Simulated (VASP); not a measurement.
# MnS: convergence with the SCF solver and smearing, part 2 of 4

Aim: find what the SCF solver and smearing change for MnS, and what they cost. The series runs use PBE. The start is a computed cell from the Materials Project.

VASP 6.6.1; PBE, spin-polarised from a ferromagnetic start; plane waves and PAW (Mn_pv, S).

Still holding for the runs below: The magnetic state follows from one typed start and may not be the lowest.

So far. Step 4 (SCF solver: ALGO = VeryFast): Against the first of the series the energy stays within 0.01 meV an atom and the pressure within 0.01 GPa, after 24 cycles in 59 s. Step 5 (SCF solver: ALGO = All): Against the first of the series the energy stays within 0.01 meV an atom; the pressure moves by +0.01 GPa, after 19 cycles in 54 s.

### 6. SCF solver: ALGO = Damped

Contents of INCAR:

```
SYSTEM = MnS
PREC = Accurate
ENCUT = 400
EDIFF = 1E-06
NELM = 100
ISMEAR = -1
SIGMA = 0.05
LREAL = .FALSE.
ALGO = Damped
GGA = PE
NBANDS = 32
ISPIN = 2
MAGMOM = 4 4 0 0
LASPH = .TRUE.
LMAXMIX = 4
LORBIT = 11
LWAVE = .FALSE.
LCHARG = .FALSE.
KPAR = 4
ISIF = 2
```

Contents of POSCAR:

```
MnS
1.0
   -3.6599920274      0.0000000000      0.0000000000
    1.8299960137     -3.1696460735      0.0000000000
    1.8299960137      1.0565486912      5.9418405555
Mn S
2 2
Direct
    0.0000000000      0.0000000000      0.0000000000
    0.0000000000      0.5000000000      0.5000000000
    0.4999991000      0.7499995500      0.2499986500
    0.5000009000      0.2500004500      0.7500013500
```

Contents of KPOINTS:

```
Automatic mesh
0
Gamma
9 9 9
0 0 0
```

The projector-augmented-wave data sets are Mn_pv and S (PBE family, release 64).

The run is started by

```
$ mpirun -np 4 vasp_std
```

What it wrote:

```text
[... set-up lines as in an earlier step ...]
 entering main loop
       N       E                     dE             d eps       ncg     rms           ort
DAV:   1     0.491301939851E+03    0.49130E+03   -0.16945E+04  2720   0.119E+03
DAV:   2     0.777246383477E+02   -0.41358E+03   -0.39279E+03  2720   0.392E+02
DAV:   3    -0.144159172518E+02   -0.92141E+02   -0.86722E+02  2720   0.178E+02
DAV:   4    -0.290378547647E+02   -0.14622E+02   -0.14228E+02  2720   0.727E+01
[...]
DMP:  21    -0.281610106936E+02   -0.35403E-05   -0.69187E-05  2720   0.206E-04  -0.874E-05
DMP:  22    -0.281610149779E+02   -0.42843E-05   -0.22374E-05  2720   0.419E-05   0.367E-05
DMP:  23    -0.281610158437E+02   -0.86583E-06   -0.69335E-06  2720   0.225E-05  -0.136E-05
 final diagonalization occupied
   1 F= -.28161016E+02 E0= -.28153776E+02  d E =-.144791E-01  mag=     9.3103
```

The job ended after 50 s (4 MPI ranks of Intel Xeon 6975P-C (Granite Rapids), shared host; peak memory 2 GiB).

From OUTCAR (step 6):

```text
  Total       -0.9684734     -0.9684734     -0.7535260      0.0000000     -0.0000000      0.0000000
  in kB      -22.5105650    -22.5105650    -17.5144665      0.0000000     -0.0000000      0.0000000
  external PRESSURE =     -20.8451989 kB  Pullay stress =       0.0000000 kB

 POSITION                                       TOTAL-FORCE (eV/Angst)
 -----------------------------------------------------------------------------------
      0.00000      0.00000      0.00000        -0.000000     -0.000000     -0.000000
      1.83000     -1.05655      2.97092        -0.000000     -0.000000      0.000000
      0.00000     -2.11310      1.48545         0.000000      0.000000     -0.000000
     -0.00000      0.00000      4.45639         0.000000      0.000000     -0.000000
 -----------------------------------------------------------------------------------
    total drift:                                0.000000      0.000000      0.000000

  FREE ENERGIE OF THE ION-ELECTRON SYSTEM (eV)
  ---------------------------------------------------
  free  energy   TOTEN  =       -28.1610158437 eV

  energy  without entropy=      -28.1465367582  energy(sigma->0) =      -28.15377630

[... 3 parts as in an earlier step ...]

[... 1 further part left out ...]
[key lines of the parts left out:]
E-fermi :   6.9402
```

Against the first of the series the energy stays within 0.01 meV an atom; the pressure moves by +0.02 GPa, after 23 cycles in 50 s.

### 7. SCF solver: AMIX = 0.1, BMIX = 0.01

INCAR: that of step 6 with these lines changed.

```diff
@@ -8,3 +8,3 @@
 LREAL = .FALSE.
-ALGO = Damped
+ALGO = Normal
 GGA = PE
@@ -20 +20,3 @@
 ISIF = 2
+AMIX = 0.1
+BMIX = 0.01
```

POSCAR is that of step 6.

KPOINTS is that of step 6.

The run is started by

```
$ mpirun -np 4 vasp_std
```

What it wrote:

```text
[... set-up lines as in an earlier step ...]
 entering main loop
       N       E                     dE             d eps       ncg     rms          rms(c)
[... 5 cycles as in an earlier step ...]
DAV:   6    -0.289845258583E+02    0.14514E+01   -0.10076E+00 12456   0.100E+01    0.144E+01
DAV:   7    -0.281796661473E+02    0.80486E+00   -0.22427E+00 12792   0.143E+01    0.123E+01
DAV:   8    -0.281900480449E+02   -0.10382E-01   -0.40704E-01 11320   0.304E+00    0.945E+00
DAV:   9    -0.281644202746E+02    0.25628E-01   -0.34052E-02 12680   0.127E+00    0.646E+00
[...]
DAV:  16    -0.281610184204E+02    0.18957E-04   -0.28494E-05 13408   0.556E-02    0.102E-01
DAV:  17    -0.281610160630E+02    0.23574E-05   -0.27290E-05 12296   0.228E-02    0.164E-02
DAV:  18    -0.281610166957E+02   -0.63267E-06   -0.12031E-06  9448   0.909E-03
   1 F= -.28161017E+02 E0= -.28153780E+02  d E =-.144741E-01  mag=     9.3102
```

It took 43 s on 4 MPI ranks; peak memory 1.2 GiB.

OUTCAR, selected parts (step 7):

```text
  Total       -0.9845159     -0.9845159     -0.7697541      0.0000000     -0.0000000      0.0000000
  in kB      -22.8834454    -22.8834454    -17.8916614      0.0000000     -0.0000000      0.0000000
  external PRESSURE =     -21.2195174 kB  Pullay stress =       0.0000000 kB

 POSITION                                       TOTAL-FORCE (eV/Angst)
 -----------------------------------------------------------------------------------
      0.00000      0.00000      0.00000        -0.000000      0.000000     -0.000000
      1.83000     -1.05655      2.97092         0.000000     -0.000000      0.000000
      0.00000     -2.11310      1.48545         0.000000     -0.000000     -0.000000
     -0.00000      0.00000      4.45639         0.000000     -0.000000     -0.000000
 -----------------------------------------------------------------------------------
    total drift:                                0.000000      0.000000      0.000000

  FREE ENERGIE OF THE ION-ELECTRON SYSTEM (eV)
  ---------------------------------------------------
  free  energy   TOTEN  =       -28.1610166957 eV

  energy  without entropy=      -28.1465426356  energy(sigma->0) =      -28.15377967

[... 3 parts as in an earlier step ...]

[... 1 further part left out ...]
[key lines of the parts left out:]
E-fermi :   6.9404
```

Against the first of the series the energy stays within 0.01 meV an atom; the pressure moves by -0.02 GPa, after 18 cycles in 43 s.

### 8. SCF solver: AMIX = 0.8

INCAR: that of step 7 with these lines changed.

```diff
@@ -20,3 +20,2 @@
 ISIF = 2
-AMIX = 0.1
-BMIX = 0.01
+AMIX = 0.8
```

POSCAR is that of step 7.

KPOINTS is that of step 7.

The run is started by

```
$ mpirun -np 4 vasp_std
```

What it wrote:

```text
[... set-up lines as in an earlier step ...]
 entering main loop
       N       E                     dE             d eps       ncg     rms          rms(c)
[... 5 cycles as in an earlier step ...]
DAV:   6    -0.385729469735E+02   -0.81370E+01   -0.44878E+01 11984   0.674E+01    0.470E+01
DAV:   7    -0.274504353952E+02    0.11123E+02   -0.57185E+01 12096   0.607E+01    0.119E+01
DAV:   8    -0.281134196644E+02   -0.66298E+00   -0.37462E+00 12096   0.127E+01    0.742E+00
DAV:   9    -0.278660538592E+02    0.24737E+00   -0.77510E-01 12664   0.729E+00    0.492E+00
[...]
DAV:  22    -0.281610152499E+02    0.20710E-05   -0.50590E-07  6464   0.482E-03    0.159E-03
DAV:  23    -0.281610165764E+02   -0.13265E-05   -0.52013E-08  5736   0.165E-03    0.399E-04
DAV:  24    -0.281610163313E+02    0.24513E-06   -0.25070E-08  5672   0.838E-04
   1 F= -.28161016E+02 E0= -.28153779E+02  d E =-.144745E-01  mag=     9.3105
```

Elapsed: 48 s, on 4 MPI ranks; peak memory 1.2 GiB.

Parts of OUTCAR (step 8):

```text
  Total       -0.9762622     -0.9762622     -0.7612932      0.0000000     -0.0000000      0.0000000
  in kB      -22.6916019    -22.6916019    -17.6950020      0.0000000     -0.0000000      0.0000000
  external PRESSURE =     -21.0260686 kB  Pullay stress =       0.0000000 kB

 POSITION                                       TOTAL-FORCE (eV/Angst)
 -----------------------------------------------------------------------------------
      0.00000      0.00000      0.00000        -0.000000     -0.000000      0.000000
      1.83000     -1.05655      2.97092         0.000000      0.000000     -0.000000
      0.00000     -2.11310      1.48545         0.000000     -0.000000      0.000000
     -0.00000      0.00000      4.45639        -0.000000     -0.000000      0.000000
 -----------------------------------------------------------------------------------
    total drift:                                0.000000      0.000000      0.000000

  FREE ENERGIE OF THE ION-ELECTRON SYSTEM (eV)
  ---------------------------------------------------
  free  energy   TOTEN  =       -28.1610163313 eV

  energy  without entropy=      -28.1465418637  energy(sigma->0) =      -28.15377910

[... 3 parts as in an earlier step ...]

[... 1 further part left out ...]
[key lines of the parts left out:]
E-fermi :   6.9403
```

Against the first of the series the energy stays within 0.01 meV an atom and the pressure within 0.01 GPa, after 24 cycles in 48 s.

### 9. SCF solver: IMIX = 1, AMIX = 0.2

INCAR: that of step 8 with these lines changed.

```diff
@@ -20,2 +20,3 @@
 ISIF = 2
-AMIX = 0.8
+IMIX = 1
+AMIX = 0.2
```

POSCAR is that of step 8.

KPOINTS is that of step 8.

The run is started by

```
$ mpirun -np 4 vasp_std
```

What it wrote:

```text
[... set-up lines as in an earlier step ...]
 entering main loop
       N       E                     dE             d eps       ncg     rms          rms(c)
[... 5 cycles as in an earlier step ...]
DAV:   6    -0.284378640210E+02    0.19981E+01   -0.29000E+00 12264   0.172E+01    0.136E+01
DAV:   7    -0.282369979615E+02    0.20087E+00   -0.86267E-01 13936   0.634E+00    0.111E+01
DAV:   8    -0.282072865738E+02    0.29711E-01   -0.11006E-01 13176   0.186E+00    0.910E+00
DAV:   9    -0.281884719508E+02    0.18815E-01   -0.14808E-02 12192   0.770E-01    0.729E+00
[...]
DAV:  22    -0.281610056861E+02    0.69796E-05   -0.84364E-06 11456   0.238E-02    0.324E-01
DAV:  23    -0.281610040042E+02    0.16819E-05   -0.55073E-06 11568   0.191E-02    0.255E-01
DAV:  24    -0.281610047974E+02   -0.79326E-06   -0.35959E-06 10920   0.154E-02
   1 F= -.28161005E+02 E0= -.28153759E+02  d E =-.144906E-01  mag=     9.3098
```

It took 39 s on 4 MPI ranks; peak memory 1.2 GiB.

From OUTCAR (step 9):

```text
  Total       -0.8097984     -0.8097984     -0.5948856      0.0000000     -0.0000000      0.0000000
  in kB      -18.8224263    -18.8224263    -13.8271328      0.0000000     -0.0000000      0.0000000
  external PRESSURE =     -17.1573285 kB  Pullay stress =       0.0000000 kB

 POSITION                                       TOTAL-FORCE (eV/Angst)
 -----------------------------------------------------------------------------------
      0.00000      0.00000      0.00000         0.000000     -0.000000     -0.000000
      1.83000     -1.05655      2.97092         0.000000      0.000000      0.000000
      0.00000     -2.11310      1.48545        -0.000000      0.000000     -0.000000
     -0.00000      0.00000      4.45639        -0.000000      0.000000     -0.000000
 -----------------------------------------------------------------------------------
    total drift:                                0.000000      0.000000      0.000000

  FREE ENERGIE OF THE ION-ELECTRON SYSTEM (eV)
  ---------------------------------------------------
  free  energy   TOTEN  =       -28.1610047974 eV

  energy  without entropy=      -28.1465141900  energy(sigma->0) =      -28.15375949

 magnetization (x)
# of ion       s       p       d       tot
------------------------------------------
    1        0.052   0.040   4.122   4.214
    2        0.052   0.040   4.122   4.214
    3        0.027   0.075   0.000   0.102
    4        0.027   0.075   0.000   0.102
--------------------------------------------------
tot          0.158   0.229   8.244   8.631

[... 2 parts as in an earlier step ...]

[... 1 further part left out ...]
[key lines of the parts left out:]
E-fermi :   6.9402
```

Against the first of the series the energy stays within 0.01 meV an atom; the pressure moves by +0.39 GPa, after 24 cycles in 39 s.

### 10. The SCF solver series as a table

This step: convergence of PBE results with the solver; plane waves and PAW (VASP 6.6.1).

No new run; the numbers come from the runs before.

Differences are taken from the run with ALGO = Normal. Results of the series, by row:

| setting | status | energy less the reference (meV/atom) | pressure (GPa) | moment (μB) | SCF cycles | wall time (s) |
| --- | --- | --- | --- | --- | --- | --- |
| ALGO = Normal | converged | 0 | -2.106 | 9.31 | 16 | 38 |
| ALGO = Fast | converged | -2.95e-4 | -2.096 | 9.311 | 16 | 45 |
| ALGO = VeryFast | converged | 5.75e-5 | -2.106 | 9.31 | 24 | 59 |
| ALGO = All | converged | -3.25e-4 | -2.1 | 9.31 | 19 | 54 |
| ALGO = Damped | converged | 5.15e-4 | -2.085 | 9.31 | 23 | 50 |
| AMIX = 0.1, BMIX = 0.01 | converged | -3.27e-4 | -2.122 | 9.31 | 18 | 43 |
| AMIX = 0.8 | converged | -1.85e-4 | -2.103 | 9.31 | 24 | 48 |
| IMIX = 1, AMIX = 0.2 | converged | 0.004718 | -1.716 | 9.31 | 24 | 39 |

### 11. Smearing: ISMEAR = 0, SIGMA = 0.01

This step: PBE, spin-polarised from a ferromagnetic start; plane waves and PAW (Mn_pv, S) (VASP 6.6.1).

Smearing steadies the sum over the Fermi surface at the price of an entropy term.

INCAR: that of step 9 with these lines changed.

```diff
@@ -5,4 +5,4 @@
 NELM = 100
-ISMEAR = -1
-SIGMA = 0.05
+ISMEAR = 0
+SIGMA = 0.01
 LREAL = .FALSE.
@@ -20,3 +20 @@
 ISIF = 2
-IMIX = 1
-AMIX = 0.2
```

POSCAR is that of step 9.

KPOINTS is that of step 9.

The run is started by

```
$ mpirun -np 4 vasp_std
```

What it wrote:

```text
[... set-up lines as in an earlier step ...]
 entering main loop
       N       E                     dE             d eps       ncg     rms          rms(c)
DAV:   1     0.337455014086E+03    0.33746E+03   -0.17896E+04 11768   0.108E+03
DAV:   2    -0.794407707238E+01   -0.34540E+03   -0.32530E+03 11416   0.337E+02
DAV:   3    -0.300168541553E+02   -0.22073E+02   -0.21718E+02 13208   0.928E+01
DAV:   4    -0.304184771488E+02   -0.40162E+00   -0.40123E+00 11696   0.129E+01
DAV:   5    -0.304257555182E+02   -0.72784E-02   -0.72777E-02 13216   0.188E+00    0.166E+01
DAV:   6    -0.282742643380E+02    0.21515E+01   -0.11635E+01 12088   0.346E+01    0.151E+01
DAV:   7    -0.281529877274E+02    0.12128E+00   -0.18778E+00 11736   0.143E+01    0.880E+00
DAV:   8    -0.281592124322E+02   -0.62247E-02   -0.98466E-02 12344   0.209E+00    0.488E+00
DAV:   9    -0.281510739522E+02    0.81385E-02   -0.36469E-02 11712   0.151E+00    0.770E-01
DAV:  10    -0.281540653199E+02   -0.29914E-02   -0.75971E-03 12016   0.563E-01    0.199E-01
DAV:  11    -0.281544359574E+02   -0.37064E-03   -0.97790E-04 11752   0.195E-01    0.117E-01
DAV:  12    -0.281544800712E+02   -0.44114E-04   -0.22060E-04 12152   0.676E-02    0.979E-02
DAV:  13    -0.281545025863E+02   -0.22515E-04   -0.18040E-05 11824   0.244E-02    0.593E-02
DAV:  14    -0.281545093947E+02   -0.68084E-05   -0.90854E-06 11560   0.193E-02    0.165E-02
DAV:  15    -0.281545095317E+02   -0.13698E-06   -0.40068E-06 12240   0.105E-02
   1 F= -.28154510E+02 E0= -.28154496E+02  d E =-.262578E-04  mag=     9.3261
```

Wall time 33 s (4 MPI ranks); peak memory 1.2 GiB; 2.2 min of CPU time.

Parts of OUTCAR (step 11):

```text
   NELECT =      38.0000    total number of electrons

 E-fermi :   6.9384

 spin component 1
 k-point     1 :       0.0000    0.0000    0.0000
  band No.  band energies     occupation
    ...
     18       4.0840      1.00000
     19       4.4809      1.00000
     20       4.9990      1.00000
     21       4.9990      1.00000
     22       5.0477      1.00000
     23       7.3993      0.00000
     24       7.3993      0.00000
     25       8.8158      0.00000
     26       9.7169      0.00000
     27      12.2780      0.00000
    ...

 k-point     2 :       0.1111   -0.0000    0.0000
  band No.  band energies     occupation
    ...
     20       4.5374      1.00000
     21       5.4394      1.00000
     22       5.4707      1.00000
     23       6.7730      1.00000
     24       6.9342      0.72146
     25       9.5857      0.00000
     26      10.4654      0.00000
     27      11.8342      0.00000
     28      12.9592      0.00000
     29      14.5860      0.00000
    ...

  Total       -0.9501621     -0.9501621     -0.7307535     -0.0000000     -0.0000000      0.0000000
  in kB      -22.0849477    -22.0849477    -16.9851580     -0.0000000     -0.0000000      0.0000000
  external PRESSURE =     -20.3850178 kB  Pullay stress =       0.0000000 kB

 POSITION                                       TOTAL-FORCE (eV/Angst)
 -----------------------------------------------------------------------------------
      0.00000      0.00000      0.00000        -0.000000     -0.000000      0.000000
      1.83000     -1.05655      2.97092        -0.000000      0.000000     -0.000000
      0.00000     -2.11310      1.48545         0.000000      0.000000      0.000000
     -0.00000      0.00000      4.45639         0.000000      0.000000      0.000000
 -----------------------------------------------------------------------------------
    total drift:                                0.000000      0.000000      0.000000

  FREE ENERGIE OF THE ION-ELECTRON SYSTEM (eV)
  ---------------------------------------------------
  free  energy   TOTEN  =       -28.1545095317 eV

  energy  without entropy=      -28.1544832739  energy(sigma->0) =      -28.15449640

 magnetization (x)
# of ion       s       p       d       tot
------------------------------------------
    1        0.052   0.040   4.127   4.219
    2        0.052   0.040   4.127   4.219
    3        0.027   0.076   0.000   0.103
    4        0.027   0.076   0.000   0.103
--------------------------------------------------
tot          0.159   0.231   8.254   8.644

[... 8 parts as in an earlier step ...]

[... 14 further parts left out ...]
```

This step gave:

* SCF cycles: 15
* free energy (TOTEN): -28.15 eV
* Fermi energy: 6.938 eV
* pressure: -2.039 GPa
* moment of the cell, from the last line of the log: 9.326 μB

The series starts at -7.0386 eV an atom and -2.04 GPa, after 15 cycles in 33 s. The entropy term T·S comes to 0.01 meV an atom in size.

### 12. Smearing: ISMEAR = 0, SIGMA = 0.05

INCAR: that of step 11 with these lines changed.

```diff
@@ -6,3 +6,3 @@
 ISMEAR = 0
-SIGMA = 0.01
+SIGMA = 0.05
 LREAL = .FALSE.
```

POSCAR is that of step 11.

KPOINTS is that of step 11.

The run is started by

```
$ mpirun -np 4 vasp_std
```

What it wrote:

```text
[... set-up lines as in an earlier step ...]
 entering main loop
       N       E                     dE             d eps       ncg     rms          rms(c)
DAV:   1     0.337453511408E+03    0.33745E+03   -0.17896E+04 11768   0.108E+03
DAV:   2    -0.794520418332E+01   -0.34540E+03   -0.32528E+03 11416   0.337E+02
DAV:   3    -0.300181270045E+02   -0.22073E+02   -0.21719E+02 13208   0.928E+01
DAV:   4    -0.304197672819E+02   -0.40164E+00   -0.40119E+00 11696   0.129E+01
[...]
DAV:  14    -0.281551739831E+02   -0.13836E-04   -0.11388E-05 11472   0.213E-02    0.205E-02
DAV:  15    -0.281551752798E+02   -0.12967E-05   -0.41163E-06 12168   0.110E-02    0.350E-03
DAV:  16    -0.281551754542E+02   -0.17435E-06   -0.20333E-07  6168   0.286E-03
   1 F= -.28155175E+02 E0= -.28154288E+02  d E =-.177467E-02  mag=     9.3353
```

Wall time 32 s (4 MPI ranks); peak memory 1.2 GiB.

From OUTCAR (step 12):

```text
  Total       -0.9242208     -0.9242208     -0.7039648      0.0000000     -0.0000000      0.0000000
  in kB      -21.4819854    -21.4819854    -16.3624996      0.0000000     -0.0000000      0.0000000
  external PRESSURE =     -19.7754901 kB  Pullay stress =       0.0000000 kB

 POSITION                                       TOTAL-FORCE (eV/Angst)
 -----------------------------------------------------------------------------------
      0.00000      0.00000      0.00000         0.000000     -0.000000      0.000000
      1.83000     -1.05655      2.97092         0.000000      0.000000     -0.000000
      0.00000     -2.11310      1.48545        -0.000000      0.000000      0.000000
     -0.00000      0.00000      4.45639        -0.000000      0.000000      0.000000
 -----------------------------------------------------------------------------------
    total drift:                                0.000000      0.000000      0.000000

  FREE ENERGIE OF THE ION-ELECTRON SYSTEM (eV)
  ---------------------------------------------------
  free  energy   TOTEN  =       -28.1551754542 eV

  energy  without entropy=      -28.1534007888  energy(sigma->0) =      -28.15428812

 magnetization (x)
# of ion       s       p       d       tot
------------------------------------------
    1        0.052   0.040   4.129   4.222
    2        0.052   0.040   4.129   4.222
    3        0.027   0.077   0.000   0.104
    4        0.027   0.077   0.000   0.104
--------------------------------------------------
tot          0.159   0.234   8.259   8.651

[... 2 parts as in an earlier step ...]

[... 1 further part left out ...]
[key lines of the parts left out:]
E-fermi :   6.9399
```

Against the run before the energy at zero width moves by +0.05 meV an atom and the pressure by +0.06 GPa, after 16 cycles in 32 s. The entropy term T·S comes to 0.44 meV an atom in size.

(Continued in part 3 of 4.)

[Lines on the potential files, build, host, timing and source positions are cut from VASP's logs without a mark.]

[Logs are printed without paths, hosts, clocks, repeated set-up lines and the standing remarks that a program may print on its own settings, such as how far it seeks lower states.]

[Hosts, paths, dates, database ids (printed as entryN), source tags and the programs' standing remarks are cut or masked in the printed files.]

[A measured line is paired with the nearest computed mode of its activity, which favours agreement.]

[In band tables of VASP the shares of atoms and orbitals are scaled to a sum of 1 inside the atoms' spheres.]
